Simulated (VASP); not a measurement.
# FeP4 (FeP4 (C2/c)) (C2/c) in VASP: relaxation of cell and atoms with PBEsol

Aim: the relaxation of cell and atoms of FeP4 (FeP4 (C2/c)) with PBEsol.

All numbers are computed with VASP 6.6.1; they aren't measurements. Logs are shortened: lines on timing, memory, paths and dates and some standing lists are left out, and cuts for length are marked.

**1. The cell of the first run**

Symmetry: C2/c, No. 15, monoclinic system. The conventional cell has a = 5.036 Å, b = 10.362 Å, c = 11.049 Å, α = 90.00°, β = 91.20°, γ = 90.00°. Fe (site symmetry 2) has 6 P at 2.18 to 2.26 Å within 2.9 Å. Fe (site symmetry -1) has 6 P at 2.20 to 2.32 Å within 2.9 Å. Within 2.9 Å of P (site symmetry 1) lie 3 P at 2.19 to 2.28 Å and 1 Fe at 2.20 Å. P (site symmetry 1) has 3 P at 2.19 to 2.86 Å and 2 Fe at 2.23 to 2.25 Å within 2.9 Å. P (site symmetry 1) has 3 P at 2.17 to 2.24 Å and 1 Fe at 2.18 Å within 2.9 Å. P (site symmetry 1) has 3 P at 2.24 to 2.86 Å and 2 Fe at 2.26 to 2.32 Å within 3.0 Å.

**2. Relaxation of cell and atoms, PBEsol**

Input file INCAR:

```
PREC     = Accurate       # precision mode
ENCUT    = 600            # plane-wave cutoff, eV
EDIFF    = 1E-6           # SCF threshold, eV
ISMEAR   = -1             # smearing method
SIGMA    = 0.01           # smearing width, eV
LREAL    = Auto         
LASPH    = True           # aspherical terms in the spheres
NELM     = 80             # most SCF steps
ALGO     = Normal         # electronic algorithm
ISIF     = 3              # what is computed and relaxed
LWAVE    = False          # write WAVECAR
LCHARG   = False          # write CHGCAR
GGA      = PS             # functional
IBRION   = 2              # ionic algorithm
NSW      = 80             # ionic steps
EDIFFG   = -0.01          # ionic threshold
KPAR     = 4
```

Input file KPOINTS:

```
Automatic mesh
0
Gamma
  6 6 3
```

Input file POSCAR:

```
FeP4
1.0
    2.5178197000     -5.1809987000      0.0000000000
    2.5178197000      5.1809987000      0.0000000000
   -0.2319635000      0.0000000000     11.0464879000
Fe P
4 16
Direct
    0.0755329100      0.9244670900      0.2500000000
    0.9244670900      0.0755329100      0.7500000000
    0.0000000000      0.5000000000      0.0000000000
    0.5000000000      0.0000000000      0.5000000000
    0.5422808700      0.3361188700      0.9758806400
    0.3361188700      0.5422808700      0.4758806400
    0.8675604400      0.0532472900      0.9502549700
    0.9467527100      0.1324395600      0.5497450300
    0.4577191300      0.6638811300      0.0241193600
    0.3719584300      0.2266340100      0.7839491900
    0.2266340100      0.3719584300      0.2839491900
    0.0532472900      0.8675604400      0.4502549700
    0.5314783100      0.0669742000      0.2924038400
    0.6280415700      0.7733659900      0.2160508100
    0.6638811300      0.4577191300      0.5241193600
    0.7733659900      0.6280415700      0.7160508100
    0.0669742000      0.5314783100      0.7924038400
    0.1324395600      0.9467527100      0.0497450300
    0.9330258000      0.4685216900      0.2075961600
    0.4685216900      0.9330258000      0.7075961600
```

Potentials or basis: VASP PAW PBE potentials, release 64 (Fe, P).

Run with:

```bash
> cat potpaw_PBE.64/Fe/POTCAR potpaw_PBE.64/P/POTCAR > POTCAR
> mpirun -np 4 vasp_std > vasp.out
```

OUTCAR:

```text
PREC = Accurate
   ENCUT = 600
   EDIFF = 1E-6
   ISMEAR = -1
   LREAL = Auto
   LASPH = True
   NELM = 80
   ISIF = 3
   GGA = PS
   IBRION = 2
   NSW = 80
   EDIFFG = -0.01

 ion  position               nearest neighbor table
   1  0.076  0.924  0.250-  11 2.18  14 2.18  12 2.23  18 2.23  13 2.26  19 2.26
   2  0.924  0.076  0.750-  10 2.18  16 2.18   7 2.23   8 2.23  17 2.26  20 2.26
   3  0.000  0.500  0.000-   5 2.20   9 2.20   7 2.25  18 2.25  17 2.32  19 2.32
   4  0.500  0.000  0.500-   6 2.20  15 2.20  12 2.25   8 2.25  13 2.32  20 2.32
   5  0.542  0.336  0.976-  18 2.19   3 2.20  10 2.24   9 2.28
   6  0.336  0.542  0.476-   8 2.19   4 2.20  11 2.24  15 2.28
   7  0.868  0.053  0.950-   9 2.19   2 2.23   3 2.25  18 2.25  17 2.86
   8  0.947  0.132  0.550-   6 2.19   2 2.23   4 2.25  12 2.25  20 2.86
   9  0.458  0.664  0.024-   7 2.19   3 2.20  14 2.24   5 2.28
  10  0.372  0.227  0.784-  16 2.17   2 2.18  20 2.24   5 2.24
  11  0.227  0.372  0.284-  14 2.17   1 2.18  19 2.24   6 2.24
  12  0.053  0.868  0.450-  15 2.19   1 2.23   4 2.25   8 2.25  13 2.86
  13  0.531  0.067  0.292-  14 2.24  19 2.25   1 2.26   4 2.32  12 2.86
  14  0.628  0.773  0.216-  11 2.17   1 2.18  13 2.24   9 2.24
  15  0.664  0.458  0.524-  12 2.19   4 2.20  16 2.24   6 2.28
  16  0.773  0.628  0.716-  10 2.17   2 2.18  17 2.24  15 2.24
  17  0.067  0.531  0.792-  16 2.24  20 2.25   2 2.26   3 2.32   7 2.86
  18  0.132  0.947  0.050-   5 2.19   1 2.23   3 2.25   7 2.25  19 2.86
  19  0.933  0.469  0.208-  11 2.24  13 2.25   1 2.26   3 2.32  18 2.86
  20  0.469  0.933  0.708-  10 2.24  17 2.25   2 2.26   4 2.32   8 2.86

  LATTYP: Found a base centered monoclinic cell.
 ALAT       =     5.0356394000
 B/A-ratio  =     2.0577322117
 C/A-ratio  =     2.1941450205
 COS(beta)  =    -0.0209942180

  Lattice vectors:

 A1 = (   2.5178197000,  -5.1809987000,   0.0000000000)
 A2 = (   2.5178197000,   5.1809987000,   0.0000000000)
 A3 = (  -0.2319635000,   0.0000000000,  11.0464879000)

Analysis of symmetry for initial positions (statically):
=====================================================================
 Subroutine PRICEL returns:
 Original cell was already a primitive cell.

 Routine SETGRP: Setting up the symmetry group for a
 base centered monoclinic supercell.

 Subroutine GETGRP returns: Found  4 space group operations
 (whereof  2 operations were pure point group operations)
 out of a pool of  4 trial point group operations.

The static configuration has the point symmetry S_2 .
 The point group associated with its full space group is C_2h.

Analysis of symmetry for dynamics (positions and initial velocities):
=====================================================================
 Subroutine PRICEL returns:
 Original cell was already a primitive cell.

 Routine SETGRP: Setting up the symmetry group for a
 base centered monoclinic supercell.

 Subroutine GETGRP returns: Found  4 space group operations
 (whereof  2 operations were pure point group operations)
 out of a pool of  4 trial point group operations.

The dynamic configuration has the point symmetry S_2 .
 The point group associated with its full space group is C_2h.

 Subroutine INISYM returns: Found  4 space group operations
 (whereof  2 operations are pure point group operations),
 and found     1 'primitive' translations

----------------------------------------------------------------------------------------

                                     Primitive cell

  volume of cell :     288.1989

  direct lattice vectors                    reciprocal lattice vectors
     2.517819700 -5.180998700  0.000000000     0.198584513 -0.096506490  0.004170046
     2.517819700  5.180998700  0.000000000     0.198584513  0.096506490  0.004170046
    -0.231963500  0.000000000 11.046487900     0.000000000  0.000000000  0.090526510

  length of vectors
     5.760396130  5.760396130 11.048923115     0.220831838  0.220831838  0.090526510

  position of ions in fractional coordinates (direct lattice)
     0.075532910  0.924467090  0.250000000
     0.924467090  0.075532910  0.750000000
     1.000000000  0.500000000  0.000000000
     0.500000000  1.000000000  0.500000000
     0.542280870  0.336118870  0.975880640
     0.336118870  0.542280870  0.475880640
[... 12 lines left out ...]
     0.933025800  0.468521690  0.207596160
     0.468521690  0.933025800  0.707596160

  ion indices of the primitive-cell ions
   primitive index   ion index
                 1           1
                 2           2
                 3           3
[... 44 lines left out ...]
 Following reciprocal coordinates:
            Coordinates               Weight
  0.000000  0.000000  0.000000      1.000000
  0.166667  0.000000 -0.000000      4.000000
  0.333333  0.000000  0.000000      4.000000
  0.500000 -0.000000  0.000000      2.000000
  0.166667  0.166667 -0.000000      2.000000
  0.333333  0.166667  0.000000      4.000000
[... 16 lines left out ...]
 -0.333333  0.166667  0.333333      4.000000
 -0.166667  0.166667  0.333333      4.000000
 [... further k-points ...]
   k-points           NKPTS =     34   k-points in BZ     NKDIM =     34   number of bands    NBANDS=     67
   number of dos      NEDOS =    301   number of ions     NIONS =     20
   total plane-waves  NPLWV = 207360
   dimension x,y,z NGX =    48 NGY =   48 NGZ =   90
   dimension x,y,z NGXF=    96 NGYF=   96 NGZF=  180
   ions per type =               4  16
   NGX,Y,Z   is equivalent  to a cutoff of  13.85, 13.85, 13.54 a.u.
   NGXF,Y,Z  is equivalent  to a cutoff of  27.71, 27.71, 27.08 a.u.
 SYSTEM =  unknown system
   PREC   = accura    normal or accurate (medium, high low for compatibility)
   ISTART =      0    job   : 0-new  1-cont  2-samecut
   ICHARG =      2    charge: 1-file 2-atom 10-const
   ISPIN  =      1    spin polarized calculation?
   LNONCOLLINEAR =      F non collinear calculations
   LSORBIT =      F    spin-orbit coupling
   LASPH  =      T    aspherical Exc in radial PAW
   ENCUT  =  600.0 eV  44.10 Ry    6.64 a.u.  11.50 11.50 22.07*2*pi/ulx,y,z
   NELM   =     80;   NELMIN=  2; NELMDL= -5     # of ELM steps
   EDIFF  = 0.1E-05   stopping-criterion for ELM
   LREAL  =      T    real-space projection
   EDIFFG = -.1E-01   stopping-criterion for IOM
   NSW    =     80    number of steps for IOM
   IBRION =      2    ionic relax: 0-MD 1-quasi-New 2-CG
   NFREE  =      1    steps in history (QN), initial steepest desc. (CG)
   ISIF   =      3    stress and relaxation
   ISYM   =      2    0-nonsym 1-usesym 2-fastsym
   POTIM  = 0.5000    time-step for ionic-motion
   TEBEG  =    0.0;   TEEND  =   0.0 temperature during run
   PSTRESS=    0.0 pullay stress
   NELECT =     112.0000    total number of electrons
   NUPDOWN=      -1.0000    fix difference up-down
   EMIN   =  10.00;   EMAX   =-10.00  energy-range for DOS
   EFERMI =   0.00;   METHOD = LEGACY
   ISMEAR =    -1;   SIGMA  =   0.01  broadening in eV -4-tet -1-fermi 0-gaus
   EFERMI_NEDOS =   21; number of points for ismear=-14 and -15
   IALGO  =     38    algorithm
   IMIX   =      4    mixing-type and parameters
     AMIX     =   0.40;   BMIX     =  1.00
     AMIX_MAG =   1.60;   BMIX_MAG =  1.00
  volume/ion in A,a.u.               =      14.41        97.24
  Fermi-wavevector in a.u.,A,eV,Ry     =   1.194676  2.257610 19.418918  1.427250
  Thomas-Fermi vector in A             =   2.330660
   LORBIT       =      0    0 simple, 1 ext, 2 COOP (PROOUT), +10 PAW based schemes
   GGA     = PS    functional components
   LHFCALC =     F    Hartree Fock is set to
   AEXX    =    0.0000 exact exchange contribution
   IVDW    =     0    specifies the selected vdW correction
   LEPSILON=     F    determine dielectric tensor
   LRPA    =     F    only Hartree local field effects (RPA)
 conjugate gradient relaxation of ions
 non-spin polarized calculation
  energy-cutoff  :      600.00
  volume of cell :      288.20
 maximum number of plane-waves:      9649
 NGX is ok and might be reduce to    48
   NGX = 23   NGY = 23   NGZ = 45

--------------------------------------- Ionic step        1  -------------------------------------------

 number of electron     112.0000005 magnetization

 Free energy of the ion-electron system (eV)
  ---------------------------------------------------
  ext. energy  EPLUGINS =         0.00000000
  ---------------------------------------------------
  free energy    TOTEN  =      -137.50070723 eV

  energy without entropy =     -137.50070723  energy(sigma->0) =     -137.50070723

------------------------ aborting loop because EDIFF is reached ----------------------------------------

  FORCE on cell =-STRESS in cart. coord.  units (eV):
  Direction    XX          YY          ZZ          XY          YZ          ZX
  --------------------------------------------------------------------------------------
  -------------------------------------------------------------------------------------
  Total       -3.5960472     -3.7736640     -4.5363710      0.0000000      0.0000000      0.3365664
  in kB      -19.9914199    -20.9788408    -25.2189398      0.0000000      0.0000000      1.8710658
  external PRESSURE =     -22.0630668 kB  Pullay stress =       0.0000000 kB
[... 143 lines left out ...]
  FREE ENERGIE OF THE ION-ELECTRON SYSTEM (eV)
  ---------------------------------------------------
  free  energy   TOTEN  =      -137.5673409530 eV

  energy  without entropy=     -137.5673409530  energy(sigma->0) =     -137.56734095

[... ionic steps 4 to 13 ...]

--------------------------------------- Ionic step       14  -------------------------------------------

 number of electron     112.0000006 magnetization

------------------------ aborting loop because EDIFF is reached ----------------------------------------
[... 103 lines left out ...]
--------------------------------------- Ionic step       16  -------------------------------------------

 number of electron     112.0000006 magnetization

 Free energy of the ion-electron system (eV)
  ---------------------------------------------------
  ext. energy  EPLUGINS =         0.00000000
  ---------------------------------------------------
  free energy    TOTEN  =      -137.57353322 eV

  energy without entropy =     -137.57353322  energy(sigma->0) =     -137.57353322

 E-fermi :   8.5083     XC(G=0): -11.4477

 val. band max:        8.2537739405   @ k =   0.3333   0.1667   0.3333
 cond. band min:       9.0552233440   @ k =   0.5000   0.5000   0.0000
 fundamental gap:      0.8014494035
 Fermi energy:         8.5083258740

 k-point     1 :       0.0000    0.0000    0.0000
  band No.  band energies     occupation
      1      -7.4765      2.00000
      2      -6.5345      2.00000
      3      -6.5065      2.00000
      4      -4.8109      2.00000
      5      -3.4021      2.00000
      6      -3.2960      2.00000
[... 1669 lines left out ...]
     66      10.7651      0.00000
     67      11.3685      0.00000

 [... further k-points ...]

------------------------ aborting loop because EDIFF is reached ----------------------------------------

  FORCE on cell =-STRESS in cart. coord.  units (eV):
  Direction    XX          YY          ZZ          XY          YZ          ZX
  --------------------------------------------------------------------------------------
  -------------------------------------------------------------------------------------
  Total        0.0644648      0.0120635      0.0139206      0.0000000      0.0000000     -0.0022392
  in kB        0.3639398      0.0681055      0.0785895      0.0000000      0.0000000     -0.0126413
  external PRESSURE =       0.1702116 kB  Pullay stress =       0.0000000 kB
[... 35 lines left out ...]
  FREE ENERGIE OF THE ION-ELECTRON SYSTEM (eV)
  ---------------------------------------------------
  free  energy   TOTEN  =      -137.5735332206 eV

  energy  without entropy=     -137.5735332206  energy(sigma->0) =     -137.57353322

 reached required accuracy - stopping structural energy minimisation
```

It took 51 min on 4 MPI ranks of Intel Xeon Platinum 8488C (Sapphire Rapids), shared host; peak memory 0.84 GiB.

What came out:

| Item | Value |
| --- | --- |
| Free energy | -137.5735 eV |
| Relaxed volume | 14.19 Å³/atom |
| Relaxed cell | a = 5.731 Å, b = 5.731 Å, c = 10.986 Å, α = 90.40°, β = 90.40°, γ = 128.12° |
| Space group after relaxing (to 0.05 Å) | C2/c (No. 15) |
| Energy gained by relaxing | 3.6 meV/atom |
| Ionic steps | 16 |
| Pressure after relaxing | 0.0 GPa |
| Largest force after relaxing | 0.008 eV/Å |
| Band gap on the k mesh | 0.80 eV, indirect (least direct gap 0.92 eV) |

Forces on the atoms (eV/Å):
```
Fe   0.000  0.007  0.000
Fe   0.000 -0.007  0.000
Fe   0.000  0.000  0.000
Fe   0.000  0.000  0.000
P    0.002  0.004  0.002
P    0.002 -0.004  0.002
P   -0.001  0.000  0.002
P    0.001  0.000 -0.002
P   -0.002 -0.004 -0.002
P   -0.002 -0.005  0.006
P   -0.002  0.005  0.006
P   -0.001  0.000  0.002
P    0.002 -0.003 -0.004
P    0.002  0.005 -0.006
P   -0.002  0.004 -0.002
P    0.002 -0.005 -0.006
P    0.002  0.003 -0.004
P    0.001  0.000 -0.002
P   -0.002 -0.003  0.004
P   -0.002  0.003  0.004
```

The path:
```tsv
step	energy change (eV)	largest force (eV/Å)	pressure (GPa)	volume (Å³)
1	0.0000	0.3932	-2.21	288.20
2	-0.0407	0.1481	2.17	280.00
3	-0.0666	0.1394	0.44	283.12
4	-0.0712	0.0667	-0.16	284.16
5	-0.0715	0.0448	-0.08	283.96
6	-0.0722	0.0229	0.01	283.81
7	-0.0722	0.0232	-0.01	283.80
8	-0.0724	0.0160	0.03	283.76
9	-0.0724	0.0191	0.05	283.73
10	-0.0725	0.0167	0.01	283.81
11	-0.0726	0.0171	-0.06	283.92
12	-0.0727	0.0120	0.01	283.81
13	-0.0728	0.0122	0.00	283.78
14	-0.0727	0.0196	0.06	283.73
15	-0.0728	0.0141	0.03	283.77
16	-0.0728	0.0081	0.02	283.79
```

Final structure:
```xyz
20
Lattice="2.5068 -5.1534 0.0063 2.5068 5.1534 0.0063 -0.2036 0.0000 10.9836" Properties=species:S:1:pos:R:3 pbc="T T T"
Fe    2.4559    4.3769    2.7522
Fe    2.3541   -4.3769    8.2440
Fe    1.2534    2.5767    0.0031
Fe    1.1516   -2.5767    5.4949
P     2.0111   -1.0704   10.7264
P     2.1129    1.0704    5.2346
P     2.1251   -4.1887   10.4353
P     2.5831   -4.1887    6.0527
P     2.7988    1.0704    0.2697
P     1.3314   -0.7491    8.6135
P     1.4331    0.7491    3.1217
P     2.2269    4.1887    4.9435
P     1.4328   -2.3762    3.2294
P     3.4786    0.7491    2.3827
P     2.6971   -1.0704    5.7615
P     3.3768   -0.7491    7.8745
P     1.3310    2.3762    8.7213
P     2.6849    4.1887    0.5608
P     3.4790   -2.3762    2.2749
P     3.3772    2.3762    7.7667
```

Levels at points of the mesh, in eV from the valence-band top:
```
           k point  band 54  band 55  band 56  band 57  band 58  band 59
(0.00, 0.00, 0.00)    -0.38    -0.30    -0.08     1.16     1.50     2.15
(0.50, 0.00, 0.00)    -0.45    -0.43    -0.33     1.38     1.40     1.72
(0.50, 0.50, 0.00)    -0.48    -0.14    -0.12     0.80     0.88     1.03
```

Caveat: the PAW data sets were made with another functional, which shifts forces and pressure a little. Spin polarisation is off, so any magnetic state and its effect on volume and gap are missing.
